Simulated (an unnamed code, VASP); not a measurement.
**RbSrCO3F: VASP beside the unnamed code**

One calculation is typed for both programs; each brings its own data sets and cutoff. How far apart do they land? The structure shown is frame 350 of VASP's trajectory.

Program: the unnamed code. Level of theory: plane waves, with VASP 6.6.1 beside it; single point at LDA. Results are calculated unless marked as measured.

### Step 1. Starting point

The cell holds 28 atoms: 4 Sr, 4 Rb, 4 F, 12 O and 4 C. Cell: a = 10.156 Å, b = 10.156 Å, c = 7.007 Å, α = 108.1°, β = 108.1°, γ = 124.9°. It derives from RbSrCO3F.

### Step 2. VASP: dynamics, LDA

This run makes the geometry at which the two programs are then compared.

Lines of VASP's logs that name or quote its potential files are left out.

INCAR

```
SYSTEM = RbSrCO3F
PREC = Normal
ENCUT = 340
EDIFF = 1E-04
NELM = 120
ISMEAR = -1
SIGMA = 0.0603
LREAL = Auto
ALGO = VeryFast
GGA = CA
LWAVE = .FALSE.
LCHARG = .FALSE.
NCORE = 4
IBRION = 0
NSW = 350
POTIM = 1
TEBEG = 700
TEEND = 700
ISYM = 0
ISIF = 2
NELMIN = 4
MAXMIX = 40
NBLOCK = 1
RANDOM_SEED = 407437 0 0
NWRITE = 1
MDALGO = 2
SMASS = 1
```

POSCAR

```
RbSrCO3F
1.0
   -7.7968845256      4.5015333797      4.6995014286
    7.7968845256     -4.5015333797      4.6995014286
    2.5989615086      4.5015333797     -4.6995014286
Sr Rb F O C
4 4 4 12 4
Direct
    0.5833333334      0.4166666667      0.5000000000
    0.0833333334      0.9166666667      0.5000000000
    0.0833333334      0.4166666667      0.0000000000
    0.5833333334      0.9166666666      0.0000000000
    0.0000000000      0.0000000000      0.0000000000
    0.5000000000      0.5000000000      0.0000000000
    0.5000000000      0.0000000000      0.5000000000
    0.0000000000      0.5000000000      0.5000000000
    0.3333333334      0.1666666667      0.5000000000
    0.8333333334      0.6666666667      0.5000000000
    0.8333333334      0.1666666667      0.0000000000
    0.3333333334      0.6666666667      0.0000000000
    0.3450667302      0.4401334604      0.2852001906
    0.8450667302      0.9401334604      0.2852001906
    0.8450667302      0.4401334604      0.7852001906
    0.3450667302      0.9401334604      0.7852001906
    0.3450667302      0.6549332698      0.5000000000
    0.8450667302      0.1549332698      0.5000000000
    0.8450667302      0.6549332698      0.0000000000
    0.3450667302      0.1549332698      0.0000000000
    0.5598665396      0.6549332698      0.7147998094
    0.0598665396      0.1549332698      0.7147998094
    0.0598665396      0.6549332698      0.2147998094
    0.5598665396      0.1549332698      0.2147998094
    0.4166666667      0.5833333334      0.5000000000
    0.9166666667      0.0833333334      0.5000000000
    0.9166666667      0.5833333334      0.0000000000
    0.4166666667      0.0833333334      0.0000000000
```

KPOINTS

```
Automatic mesh
0
Gamma
1 1 1
0 0 0
```

PAW data sets: Sr_sv, Rb_pv, F, O and C (LDA family, release 64).

Launch:

```
> mpirun -np 4 vasp_gam
```

Numbers of over 12 decimals in the logs are rounded to 6 here.

The program printed:

```text
[banner, memory and clock lines left out]
running    4 mpi-ranks, on    1 nodes
 distrk:  each k-point on    4 cores,    1 groups
 distr:  one band on    4 cores,    1 groups

 POSCAR found type information on POSCAR SrRbF O C
 POSCAR found :  5 types and      28 ions
 LDA part: xc-table for (Slater(with rela. corr.)+CA(PZ))
 , standard interpolation
 POSCAR, INCAR and KPOINTS ok, starting setup
 FFT: planning ... GRIDC
 FFT: planning ... GRID_SOFT
 FFT: planning ... GRID
 WAVECAR not read
 prediction of wavefunctions initialized - no I/O
 entering main loop
       N       E                     dE             d eps       ncg     rms          rms(c)
RMM:   1     0.299319496859E+04    0.29932E+04   -0.67864E+04   110   0.104E+03
RMM:   2     0.789919494811E+03   -0.22033E+04   -0.24905E+04   110   0.337E+02
RMM:   3     0.213998566642E+03   -0.57592E+03   -0.89843E+03   110   0.203E+02
RMM:   4    -0.450206031339E+02   -0.25902E+03   -0.29101E+03   110   0.140E+02
RMM:   5    -0.154710077919E+03   -0.10969E+03   -0.10558E+03   110   0.771E+01
RMM:   6    -0.197711577245E+03   -0.43001E+02   -0.37165E+02   110   0.478E+01
RMM:   7    -0.209201164747E+03   -0.11490E+02   -0.11371E+02   110   0.250E+01
RMM:   8    -0.213416600764E+03   -0.42154E+01   -0.39735E+01   110   0.152E+01
RMM:   9    -0.217192384577E+03   -0.37758E+01   -0.37189E+01   284   0.919E+00
RMM:  10    -0.217675349670E+03   -0.48297E+00   -0.47143E+00   388   0.358E+00
RMM:  11    -0.217775676620E+03   -0.10033E+00   -0.92571E-01   397   0.159E+00
RMM:  12    -0.217803134872E+03   -0.27458E-01   -0.25373E-01   397   0.886E-01    0.440E+01
RMM:  13    -0.201584539098E+03    0.16219E+02   -0.69145E+01   398   0.190E+01    0.344E+01
RMM:  14    -0.200303550629E+03    0.12810E+01   -0.24142E+00   335   0.367E+00    0.181E+01
RMM:  15    -0.199835035374E+03    0.46852E+00   -0.14072E+00   308   0.304E+00    0.160E+00
RMM:  16    -0.199834144952E+03    0.89042E-03   -0.20334E-01   308   0.825E-01    0.808E-01
RMM:  17    -0.199839594865E+03   -0.54499E-02   -0.11036E-01   288   0.657E-01    0.318E-01
RMM:  18    -0.199842478020E+03   -0.28832E-02   -0.38228E-02   345   0.312E-01    0.222E-01
RMM:  19    -0.199844466043E+03   -0.19880E-02   -0.19321E-02   314   0.268E-01    0.185E-01
RMM:  20    -0.199844827866E+03   -0.36182E-03   -0.96650E-03   312   0.158E-01    0.734E-02
RMM:  21    -0.199845198280E+03   -0.37041E-03   -0.38573E-03   301   0.102E-01    0.381E-02
RMM:  22    -0.199845359008E+03   -0.16073E-03   -0.17174E-03   216   0.641E-02    0.279E-02
RMM:  23    -0.199845425002E+03   -0.65994E-04   -0.79430E-04   188   0.496E-02
      1 T=   700. E= -.19740276E+03 F= -.19984543E+03 E0= -.19984543E+03  EK= 0.24427E+01 SP= 0.00E+00 SK= 0.00E+00
[... from here on, the cycles between the ionic steps are left out ...]
      2 T=   691. E= -.19740254E+03 F= -.19981589E+03 E0= -.19981589E+03  EK= 0.24134E+01 SP= -.33E-06 SK= 0.96E-10
      3 T=   669. E= -.19740204E+03 F= -.19973626E+03 E0= -.19973626E+03  EK= 0.23342E+01 SP= -.27E-04 SK= 0.64E-06
      4 T=   637. E= -.19740061E+03 F= -.19962381E+03 E0= -.19962381E+03  EK= 0.22233E+01 SP= -.15E-03 SK= 0.87E-05
    337 T=   418. E= -.19744247E+03 F= -.19870881E+03 E0= -.19870881E+03  EK= 0.14572E+01 SP= -.20E+00 SK= 0.11E-01
    338 T=   419. E= -.19744280E+03 F= -.19871717E+03 E0= -.19871717E+03  EK= 0.14613E+01 SP= -.20E+00 SK= 0.87E-02
    339 T=   421. E= -.19744317E+03 F= -.19872821E+03 E0= -.19872821E+03  EK= 0.14685E+01 SP= -.19E+00 SK= 0.64E-02
    340 T=   423. E= -.19744346E+03 F= -.19873873E+03 E0= -.19873873E+03  EK= 0.14757E+01 SP= -.18E+00 SK= 0.44E-02
    341 T=   424. E= -.19744352E+03 F= -.19874549E+03 E0= -.19874549E+03  EK= 0.14800E+01 SP= -.18E+00 SK= 0.29E-02
    342 T=   424. E= -.19744343E+03 F= -.19874706E+03 E0= -.19874706E+03  EK= 0.14798E+01 SP= -.18E+00 SK= 0.16E-02
    343 T=   423. E= -.19744327E+03 F= -.19874501E+03 E0= -.19874501E+03  EK= 0.14765E+01 SP= -.18E+00 SK= 0.74E-03
[...]
WARNING in EDDRMM: call to ZHEGV failed, returncode =   8  4     38
    344 T=   423. E= -.19744312E+03 F= -.19874391E+03 E0= -.19874391E+03  EK= 0.14747E+01 SP= -.17E+00 SK= 0.20E-03
    345 T=   424. E= -.19744293E+03 F= -.19874946E+03 E0= -.19874946E+03  EK= 0.14801E+01 SP= -.17E+00 SK= 0.80E-06
    346 T=   429. E= -.19744281E+03 F= -.19876601E+03 E0= -.19876601E+03  EK= 0.14970E+01 SP= -.17E+00 SK= 0.15E-03
    347 T=   437. E= -.19744299E+03 F= -.19879480E+03 E0= -.19879480E+03  EK= 0.15264E+01 SP= -.18E+00 SK= 0.62E-03
    348 T=   449. E= -.19744335E+03 F= -.19883369E+03 E0= -.19883369E+03  EK= 0.15662E+01 SP= -.18E+00 SK= 0.14E-02
    349 T=   462. E= -.19744367E+03 F= -.19887885E+03 E0= -.19887885E+03  EK= 0.16130E+01 SP= -.18E+00 SK= 0.24E-02
Information: wavefunction orthogonal band   97  0.8980
Information: wavefunction orthogonal band  100  0.8946
Information: wavefunction orthogonal band  103  0.8657
 bond charge predicted
 prediction of wavefunctions
       N       E                     dE             d eps       ncg     rms          rms(c)
RMM:   1    -0.198925667199E+03   -0.46857E-01   -0.56105E-02   233   0.461E-01    0.444E-02
RMM:   2    -0.198926513001E+03   -0.84580E-03   -0.86318E-03   311   0.206E-01    0.331E-02
RMM:   3    -0.198926659204E+03   -0.14620E-03   -0.15888E-03   290   0.810E-02    0.282E-02
RMM:   4    -0.198926685158E+03   -0.25954E-04   -0.35680E-04   170   0.391E-02
    350 T=   477. E= -.19744382E+03 F= -.19892669E+03 E0= -.19892669E+03  EK= 0.16631E+01 SP= -.18E+00 SK= 0.36E-02
Information: wavefunction orthogonal band   94  0.8777
Information: wavefunction orthogonal band  109  0.8639
 bond charge predicted
 prediction of wavefunctions
 wavefunctions rotated
```

From OUTCAR (step 2):

```text
ion  position               nearest neighbor table
   1  0.583  0.417  0.500-   9 2.35  10 2.35  15 2.61  24 2.61  19 2.61  20 2.61  13 2.61  21 2.61
                            27 3.00  28 3.00  25 3.00   8 3.81   6 3.81   5 3.81   7 3.81   5 3.81
   2  0.083  0.917  0.500-   9 2.35  10 2.35  16 2.61  23 2.61  20 2.61  19 2.61  14 2.61  22 2.61
                            28 3.00  27 3.00  26 3.00   7 3.81   5 3.81   6 3.81   8 3.81   6 3.81
   3  0.083  0.417  0.000-  11 2.35  12 2.35  13 2.61  22 2.61  17 2.61  18 2.61  15 2.61  23 2.61
                            25 3.00  26 3.00  27 3.00   6 3.81   8 3.81   7 3.81   5 3.81   7 3.81
   4  0.583  0.917  0.000-  12 2.35  11 2.35  14 2.61  21 2.61  18 2.61  17 2.61  16 2.61  24 2.61
                            26 3.00  25 3.00  28 3.00   6 3.81   5 3.81   7 3.81   8 3.81   7 3.81
   5  0.000  0.000  0.000-  19 2.91  20 2.91  22 2.91  21 2.91  13 2.91  14 2.91  11 3.00   9 3.00
                            10 3.00   4 3.81  27 3.81   2 3.81  25 3.81   1 3.81  26 3.81  28 3.81
   6  0.500  0.500  0.000-  19 2.91  20 2.91  21 2.91  22 2.91  13 2.91  14 2.91  12 3.00  10 3.00
                             9 3.00   4 3.81  28 3.81   3 3.81   1 3.81  26 3.81   2 3.81  25 3.81
   7  0.500  0.000  0.500-  17 2.91  18 2.91  24 2.91  23 2.91  15 2.91  16 2.91   9 3.00  11 3.00
                            12 3.00  25 3.81   2 3.81  27 3.81   3 3.81  28 3.81   1 3.81  26 3.81
   8  0.000  0.500  0.500-  17 2.91  18 2.91  23 2.91  24 2.91  15 2.91  16 2.91  10 3.00  12 3.00
                            11 3.00  26 3.81   1 3.81   3 3.81  28 3.81  27 3.81   2 3.81  25 3.81
   9  0.333  0.167  0.500-   1 2.35   2 2.35   7 3.00   5 3.00   6 3.00
  10  0.833  0.667  0.500-   1 2.35   2 2.35   8 3.00   6 3.00   5 3.00
  11  0.833  0.167  0.000-   3 2.35   4 2.35   5 3.00   7 3.00   8 3.00
  12  0.333  0.667  0.000-   4 2.35   3 2.35   6 3.00   8 3.00   7 3.00
  13  0.345  0.440  0.285-  25 1.29   3 2.61   1 2.61   6 2.91   5 2.91
  14  0.845  0.940  0.285-  26 1.29   4 2.61   2 2.61   6 2.91   5 2.91
  15  0.845  0.440  0.785-  27 1.29   1 2.61   3 2.61   8 2.91   7 2.91
  16  0.345  0.940  0.785-  28 1.29   2 2.61   4 2.61   8 2.91   7 2.91
  17  0.345  0.655  0.500-  25 1.29   4 2.61   3 2.61   7 2.91   8 2.91
  18  0.845  0.155  0.500-  26 1.29   4 2.61   3 2.61   7 2.91   8 2.91
  19  0.845  0.655  0.000-  27 1.29   1 2.61   2 2.61   5 2.91   6 2.91
  20  0.345  0.155  0.000-  28 1.29   2 2.61   1 2.61   5 2.91   6 2.91
  21  0.560  0.655  0.715-  25 1.29   4 2.61   1 2.61   6 2.91   5 2.91
  22  0.060  0.155  0.715-  26 1.29   3 2.61   2 2.61   5 2.91   6 2.91
  23  0.060  0.655  0.215-  27 1.29   2 2.61   3 2.61   8 2.91   7 2.91
  24  0.560  0.155  0.215-  28 1.29   1 2.61   4 2.61   7 2.91   8 2.91
  25  0.417  0.583  0.500-  17 1.29  21 1.29  13 1.29   4 3.00   3 3.00   1 3.00   7 3.81   5 3.81
                             6 3.81   8 3.81   6 3.81   5 3.81
  26  0.917  0.083  0.500-  18 1.29  22 1.29  14 1.29   4 3.00   3 3.00   2 3.00   8 3.81   6 3.81
                             5 3.81   7 3.81   5 3.81   6 3.81
  27  0.917  0.583  0.000-  19 1.29  23 1.29  15 1.29   1 3.00   2 3.00   3 3.00   5 3.81   7 3.81
                             8 3.81   6 3.81   8 3.81   7 3.81
  28  0.417  0.083  0.000-  20 1.29  24 1.29  16 1.29   2 3.00   1 3.00   4 3.00   6 3.81   8 3.81
                             7 3.81   5 3.81   7 3.81   8 3.81

 Found      1 irreducible k-points:

   k-points           NKPTS =      1   k-points in BZ     NKDIM =      1   number of bands    NBANDS=    110

   dimension x,y,z NGX =    48 NGY =   48 NGZ =   32
   dimension x,y,z NGXF=    96 NGYF=   96 NGZF=   64

   ENCUT  =  340.0 eV  24.99 Ry    5.00 a.u.  15.27 15.27 10.54*2*pi/ulx,y,z

   NELECT =     184.0000    total number of electrons

 k-points in reciprocal lattice and weights: Automatic mesh
   0.00000000  0.00000000  0.00000000       1.000

 average (electrostatic) potential at core
       1 -38.3495       2 -38.6525       3 -38.0950       4 -38.6276       5 -13.5094
       6 -13.3575       7 -13.6955       8 -13.7889       9 -78.4138      10 -78.5788
      11 -78.4267      12 -78.2614      13 -75.9250      14 -76.2868      15 -76.4669
      16 -75.9447      17 -76.1808      18 -75.9983      19 -76.4160      20 -75.9962
      21 -76.0230      22 -75.9446      23 -76.0003      24 -76.4355      25 -61.4051
      26 -61.4089      27 -61.6412      28 -61.4678

 E-fermi :   0.7745

 k-point     1 :       0.0000    0.0000    0.0000
  band No.  band energies     occupation
    ...
     88      -1.9934      2.00000
     89      -1.4529      2.00000
     90      -1.2702      2.00000
     91      -1.2243      2.00000
     92      -0.7709      2.00000
     93       4.1040      0.00000
     94       5.1691      0.00000
     95       5.2440      0.00000
     96       5.8893      0.00000
     97       5.9522      0.00000
    ...

  Total      -39.0269537    -40.2661991    -45.8595477      4.2966436      0.5210339      0.4677843
  in kB     -142.1586007   -146.6726448   -167.0468361     15.6508461      1.8979049      1.7039394
  external PRESSURE =    -151.9593605 kB  Pullay stress =       0.0000000 kB

  energy-cutoff  :      340.00
  volume of cell :      439.85
      direct lattice vectors                 reciprocal lattice vectors
    -7.796884526  4.501533380  4.699501429     0.000000000  0.111073263  0.106394265
     7.796884526 -4.501533380  4.699501429     0.096192267  0.055536631  0.106394265
     2.598961509  4.501533380 -4.699501429     0.096192267  0.166609894  0.000000000

 POSITION                                       TOTAL-FORCE (eV/Angst)
 -----------------------------------------------------------------------------------
      0.07067      3.05144      2.32753        -0.519732     -0.645006      0.367510
      7.83133     -1.59619      2.32740        -0.039222      0.423583      0.592371
      2.64098     -1.44142      2.35502        -0.481705      0.024785      0.687655
      2.68273     -1.46014      6.95794        -0.433990     -0.373743      0.281468
      2.50898      4.36985      4.75775         0.364061      0.073005     -0.037870
     -0.09325      0.06622      4.77037         0.176107     -0.480664     -0.374718
     -2.59038      4.65250      0.00353        -0.036912     -0.245841     -0.095785
     -2.60383      4.37034      4.67162        -0.009335     -0.146446      0.061494
     -0.02190      3.00570      0.03089        -0.018724      0.068987     -0.383356
     -0.04068      2.62999      4.73985        -0.078713      0.573966     -0.353379
     -2.68170      7.34844      0.10490         0.176526      0.139937     -1.055968
      2.46387     -0.92571      4.69416         0.172153     -0.196039      0.091775
      1.48805      0.86343      2.39783        -0.291539      0.030793     -0.027254
      1.54423      0.80875      7.34856        -1.154383     -0.209582     -0.045921
     -1.17653      5.37564      2.47162        -1.295984     -1.898978     -0.335984
      6.76601      0.91445      1.90389        -0.633131     -0.171562      0.097881
      3.68600      0.89646      2.15878         0.642287      0.802382      0.092089
     -4.04526      5.29854      2.47658         0.732992     -0.690096      0.068806
      1.06409      5.34205      2.44920         0.304397     -0.348543     -0.270274
      1.13421      5.30387     -2.43142         0.301033      1.063750      0.111160
      2.48866      2.85650      2.34928         1.387374     -1.377500      0.000031
      2.69220      2.70972     -2.41763        -0.958764      0.011545      0.156771
      5.10422     -1.74850      2.56699         0.998740      0.103038     -0.451720
     -2.55605      2.80605      2.19980         0.825057      1.199848      0.243430
      2.58131      1.53664      2.31296        -1.006099      0.644212     -0.213996
     -5.15938      5.92837      2.47319         0.994176      1.341901     -0.166962
     -0.06431      5.94992      2.46655         0.696609      2.643482      0.922840
     -2.51510      1.54559      2.11556        -0.807791     -2.374771      0.029812
 -----------------------------------------------------------------------------------
    total drift:                                0.005488     -0.013558     -0.008094

  FREE ENERGIE OF THE ION-ELECTRON SYSTEM (eV)
  ---------------------------------------------------
  free  energy   TOTEN  =      -198.9266851582 eV

  energy  without entropy=     -198.9266851582  energy(sigma->0) =     -198.92668516
```

[end of part 1 of 2]

[Lines on the potential files, build, host, timing and source positions are cut from VASP's logs without a mark.]

[Logs are printed without paths, hosts, clocks, repeated set-up lines and the standing remarks that a program may print on its own settings, such as how far it seeks lower states.]

[Hosts, paths, dates, database ids (printed as entryN), source tags and the programs' standing remarks are cut or masked in the printed files.]
